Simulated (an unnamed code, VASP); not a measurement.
# BeS: VASP beside the unnamed code, part 2 of 2

Aim: how closely do two programs agree when they are given the same cell, functional and k mesh? The cell is taken from a series of runs on this material, whose earlier steps may have relaxed, scaled, displaced or heated it; both programs get it as it stands.

VASP 6.6.1 and the unnamed code.

So far: Starting point; the unnamed code: relaxation of cell and atoms, r2SCAN.

## Step 3: VASP: relaxation of cell and atoms, r2SCAN

Level of this step: r2SCAN; plane waves and PAW (Be, S) (VASP).

The same cell, functional and mesh now go to VASP, with its own data sets.

Lines of VASP's logs that name or quote its potential files are left out.

Input file INCAR:

```
SYSTEM = BeS
PREC = Accurate
ENCUT = 660
EDIFF = 1E-07
NELM = 120
ISMEAR = 0
SIGMA = 0.01
LREAL = .FALSE.
ALGO = Normal
METAGGA = R2SCAN
LASPH = .TRUE.
NBANDS = 10
LORBIT = 11
LWAVE = .FALSE.
LCHARG = .FALSE.
ISIF = 3
IBRION = 2
NSW = 80
EDIFFG = -0.005
GGA_COMPAT = .FALSE.
NELMIN = 4
EFERMI = MIDGAP
LMIXTAU = .TRUE.
```

Input file POSCAR:

```
BeS
1.0
    0.0000000000      2.4342490000      2.4342490000
    2.4342490000      0.0000000000      2.4342490000
    2.4342490000      2.4342490000      0.0000000000
Be S
1 1
Direct
    0.0000000000      0.0000000000      0.0000000000
    0.2500000000      0.2500000000      0.2500000000
```

Input file KPOINTS:

```
Automatic mesh
0
Gamma
8 8 8
0 0 0
```

Potentials, in the order of the species: Be and S (PBE family, release 64).

On the command line:

```
$ mpirun -np 1 vasp_std
```

Numbers of over 12 decimals in the logs are rounded to 6 here.

The program printed:

```text
[banner, memory and clock lines left out]
running    1 mpi-ranks, on    1 nodes
 distrk:  each k-point on    1 cores,    1 groups
 distr:  one band on    1 cores,    1 groups

 POSCAR found type information on POSCAR BeS
 POSCAR found :  2 types and       2 ions
|                                                                             |
|               ----> ADVICE to this user running VASP <----                  |
|                                                                             |
|     You enforced a specific xc type in the INCAR file but a different       |
|     [... a line on the potential file left out ...]
|     I HOPE YOU KNOW WHAT YOU ARE DOING!                                     |
|                                                                             |

 LDA part: xc-table for (None), standard interpolation
 POSCAR, INCAR and KPOINTS ok, starting setup
 FFT: planning ... GRIDC
 FFT: planning ... GRID_SOFT
 FFT: planning ... GRID
 WAVECAR not read
 entering main loop
       N       E                     dE             d eps       ncg     rms          rms(c)
DAV:   1     0.213756223507E+02    0.21376E+02   -0.45216E+03   580   0.848E+02
DAV:   2    -0.149425410983E+02   -0.36318E+02   -0.34121E+02   822   0.145E+02
DAV:   3    -0.163238759929E+02   -0.13813E+01   -0.13796E+01   732   0.285E+01
DAV:   4    -0.163321003332E+02   -0.82243E-02   -0.82227E-02   802   0.250E+00
DAV:   5    -0.163321476087E+02   -0.47275E-04   -0.47274E-04   704   0.160E-01    0.581E+00
DAV:   6    -0.147147025344E+02    0.16174E+01   -0.42768E-01   722   0.526E+00    0.511E+00
DAV:   7    -0.153617421219E+02   -0.64704E+00   -0.53511E-01   634   0.484E+00    0.734E-01
DAV:   8    -0.146960568655E+02    0.66569E+00   -0.42455E-01   622   0.489E+00    0.151E+00
DAV:   9    -0.147603231096E+02   -0.64266E-01   -0.11182E-02   652   0.958E-01    0.591E-01
DAV:  10    -0.147811600379E+02   -0.20837E-01   -0.11262E-02   602   0.113E+00    0.277E-01
DAV:  11    -0.147851457926E+02   -0.39858E-02   -0.13079E-03   664   0.361E-01    0.183E-01
DAV:  12    -0.147872823182E+02   -0.21365E-02   -0.55052E-04   616   0.224E-01    0.705E-02
DAV:  13    -0.147869234007E+02    0.35892E-03   -0.30465E-04   598   0.185E-01    0.426E-02
DAV:  14    -0.147872298260E+02   -0.30643E-03   -0.39904E-04   588   0.251E-01    0.154E-02
DAV:  15    -0.147872476340E+02   -0.17808E-04   -0.12241E-05   688   0.381E-02    0.480E-03
DAV:  16    -0.147872431726E+02    0.44614E-05   -0.10072E-05   606   0.294E-02    0.660E-03
DAV:  17    -0.147872476374E+02   -0.44648E-05   -0.89032E-06   596   0.313E-02    0.482E-03
DAV:  18    -0.147872473284E+02    0.30901E-06   -0.48771E-07   644   0.686E-03    0.134E-03
DAV:  19    -0.147872473252E+02    0.31711E-08   -0.23130E-08   362   0.132E-03
   1 F= -.14787247E+02 E0= -.14787247E+02  d E =-.147872E+02
 curvature:   0.00 expect dE= 0.000E+00 dE for cont linesearch  0.000E+00
 trial: gam= 0.00000 g(F)=  0.473E-49 g(S)=  0.218E-03 ort = 0.000E+00 (trialstep = 0.100E+01)
 search vector abs. value=  0.218E-03
 bond charge predicted
       N       E                     dE             d eps       ncg     rms          rms(c)
DAV:   1    -0.147876266276E+02   -0.37930E-03   -0.74268E-03   610   0.496E-01    0.158E-01
DAV:   2    -0.147873398432E+02    0.28678E-03   -0.81691E-04   672   0.163E-01    0.709E-02
DAV:   3    -0.147873194762E+02    0.20367E-04   -0.19634E-04   624   0.915E-02    0.384E-02
DAV:   4    -0.147873240319E+02   -0.45557E-05   -0.37276E-06   690   0.187E-02    0.346E-02
DAV:   5    -0.147873149244E+02    0.91074E-05   -0.73870E-06   590   0.289E-02    0.137E-02
DAV:   6    -0.147873196191E+02   -0.46946E-05   -0.66348E-06   588   0.314E-02    0.337E-03
DAV:   7    -0.147873199598E+02   -0.34076E-06   -0.12497E-06   588   0.124E-02    0.324E-03
DAV:   8    -0.147873198786E+02    0.81186E-07   -0.20559E-07   514   0.354E-03
   2 F= -.14787320E+02 E0= -.14787320E+02  d E =-.725534E-04
 trial-energy change:   -0.000073  1 .order   -0.000081   -0.000218    0.000056
 step:   0.7614(harm=  0.7953)  dis= 0.00000  next Energy=   -14.787327 (dE=-0.794E-04)
 bond charge predicted
       N       E                     dE             d eps       ncg     rms          rms(c)
DAV:   1    -0.147873437156E+02   -0.23756E-04   -0.43097E-04   610   0.119E-01    0.379E-02
DAV:   2    -0.147873269284E+02    0.16787E-04   -0.47040E-05   664   0.395E-02    0.173E-02
DAV:   3    -0.147873263659E+02    0.56251E-06   -0.11172E-05   616   0.220E-02    0.916E-03
DAV:   4    -0.147873268587E+02   -0.49275E-06   -0.22664E-07   670   0.467E-03    0.821E-03
DAV:   5    -0.147873279909E+02   -0.11322E-05   -0.44745E-07   592   0.679E-03    0.328E-03
DAV:   6    -0.147873276645E+02    0.32641E-06   -0.37621E-07   586   0.709E-03    0.774E-04
DAV:   7    -0.147873277843E+02   -0.11985E-06   -0.96491E-08   572   0.361E-03    0.656E-04
DAV:   8    -0.147873277812E+02    0.31406E-08   -0.26003E-08   290   0.165E-03
   3 F= -.14787328E+02 E0= -.14787328E+02  d E =-.804560E-04
 curvature:  -0.39 expect dE=-0.227E-07 dE for cont linesearch -0.227E-07
 trial: gam=-0.01611 g(F)=  0.652E-49 g(S)=  0.586E-07 ort = 0.358E-05 (trialstep = 0.952E+00)
 search vector abs. value=  0.116E-09
 reached required accuracy - stopping structural energy minimisation
```

From OUTCAR (step 3):

```text
ion  position               nearest neighbor table
   1  0.000  0.000  0.000-   2 2.11   2 2.11   2 2.11   2 2.11
   2  0.250  0.250  0.250-   1 2.11   1 2.11   1 2.11   1 2.11

  LATTYP: Found a face centered cubic cell.
 ALAT       =     4.8684980000

 Subroutine GETGRP returns: Found 24 space group operations
 (whereof 24 operations were pure point group operations)

The static configuration has the point symmetry T_d .

 Found     29 irreducible k-points:

   k-points           NKPTS =     29   k-points in BZ     NKDIM =     29   number of bands    NBANDS=     10

   dimension x,y,z NGX =    30 NGY =   30 NGZ =   30
   dimension x,y,z NGXF=    60 NGYF=   60 NGZF=   60

   ENCUT  =  660.0 eV  48.51 Ry    6.96 a.u.   7.21  7.21  7.21*2*pi/ulx,y,z

   NELECT =       8.0000    total number of electrons

 k-points in reciprocal lattice and weights: Automatic mesh
   0.00000000  0.00000000  0.00000000       0.002
   0.12500000  0.00000000  0.00000000       0.016
   0.25000000  0.00000000  0.00000000       0.016
   0.37500000  0.00000000  0.00000000       0.016
   0.50000000  0.00000000  0.00000000       0.008
   0.12500000  0.12500000  0.00000000       0.012
   0.25000000  0.12500000  0.00000000       0.047
   0.37500000  0.12500000  0.00000000       0.047
   0.50000000  0.12500000  0.00000000       0.047
[...]
-0.37500000  0.50000000  0.12500000       0.023
  -0.25000000  0.50000000  0.25000000       0.012

 average (electrostatic) potential at core
       1 -35.4120       2 -89.2302

 E-fermi :   5.6205

 k-point     1 :       0.0000    0.0000    0.0000
  band No.  band energies     occupation
      1     -10.3787      2.00000
      2       3.8180      2.00000
      3       3.8180      2.00000
      4       3.8180      2.00000
      5      10.0836      0.00000
      6      10.0836      0.00000
      7      10.0836      0.00000
      8      10.3763      0.00000
      9      17.2137      0.00000
    ...

 k-point     2 :       0.1250    0.0000    0.0000
  band No.  band energies     occupation
      1     -10.1970      2.00000
      2       2.6233      2.00000
      3       3.6215      2.00000
      4       3.6215      2.00000
      5      10.0430      0.00000
      6      10.4480      0.00000
      7      10.4480      0.00000
      8      11.6282      0.00000
      9      16.5420      0.00000
    ...

 k-point     3 :       0.2500    0.0000    0.0000
  band No.  band energies     occupation
      1      -9.6977      2.00000
      2       0.4872      2.00000
      3       3.2241      2.00000
      4       3.2241      2.00000
      5       9.9710      0.00000
      6      11.0010      0.00000
      7      11.0010      0.00000
      8      13.8022      0.00000
      9      16.3245      0.00000
    ...

  Total        0.0008997      0.0008997      0.0008997      0.0000000      0.0000000     -0.0000000
  in kB        0.0498147      0.0498147      0.0498147      0.0000000      0.0000000     -0.0000000
  external PRESSURE =       0.0498147 kB  Pullay stress =       0.0000000 kB

  energy-cutoff  :      660.00
  volume of cell :       28.94
      direct lattice vectors                 reciprocal lattice vectors
     0.000000000  2.436705134  2.436705134    -0.205195119  0.205195119  0.205195119
     2.436705134  0.000000000  2.436705134     0.205195119 -0.205195119  0.205195119
     2.436705134  2.436705134  0.000000000     0.205195119  0.205195119 -0.205195119

 POSITION                                       TOTAL-FORCE (eV/Angst)
 -----------------------------------------------------------------------------------
      0.00000      0.00000      0.00000        -0.000000     -0.000000     -0.000000
      1.21835      1.21835      1.21835         0.000000      0.000000      0.000000
 -----------------------------------------------------------------------------------
    total drift:                                0.000000      0.000000      0.000000

  FREE ENERGIE OF THE ION-ELECTRON SYSTEM (eV)
  ---------------------------------------------------
  free  energy   TOTEN  =       -14.7873277812 eV

  energy  without entropy=      -14.7873277812  energy(sigma->0) =      -14.78732778

 reached required accuracy - stopping structural energy minimisation

 total charge
# of ion       s       p       d       tot
------------------------------------------
    1        0.375   0.619   0.000   0.994
    2        1.296   2.560   0.000   3.857
--------------------------------------------------
tot          1.671   3.180   0.000   4.851

[... 3 further parts left out ...]
```

CONTCAR:

```
BeS
   1.00000000000000
     0.0000000000000000    2.4367051343274539    2.4367051343274539
     2.4367051343274539    0.0000000000000000    2.4367051343274539
     2.4367051343274539    2.4367051343274539    0.0000000000000000
  Be              S
     1     1
Direct
     0.0000000000000000    0.0000000000000000    0.0000000000000000
     0.2500000000000000    0.2500000000000000    0.2500000000000000
```

## Step 4: Differences

Known differences besides the potentials themselves: VASP keeps PBE cores, the unnamed code makes them for the functional; fixed occupations in the unnamed code, narrow Gaussian smearing in VASP; the cutoff is 500 eV in the unnamed code and 660 eV in VASP; the unnamed code adds a Pulay correction to the stress that steers its cell, VASP none. Total energies have different zeros and are not compared.

The two programs side by side:

```csv
quantity,unnamed code,VASP,difference
volume (Å³),28.85,28.94,-0.30 %
"edge a after relaxation, in the typed setting (Å)",3.442,3.446,-0.10 %
```

## Step 5: Outcome

* difference in volume (relaxation of cell and atoms, r2SCAN): -0.30 %

In words: The difference in volume is -0.30 % (relaxation of cell and atoms, r2SCAN), within the 1.2 % picked in this series as the mark of a large difference, as far as the stopping tolerances let one tell. 1 further pair of this series is not shown here. Such differences can come from data sets, numerical settings and the points named under the comparisons, not from the functional's error against experiment.

[Lines on the potential files, build, host, timing and source positions are cut from VASP's logs without a mark.]

[Logs are printed without paths, hosts, clocks, repeated set-up lines and the standing remarks that a program may print on its own settings, such as how far it seeks lower states.]

[Hosts, paths, dates, database ids (printed as entryN), source tags and the programs' standing remarks are cut or masked in the printed files.]

[VASP runs that did not converge can be left out without a line of their own.]
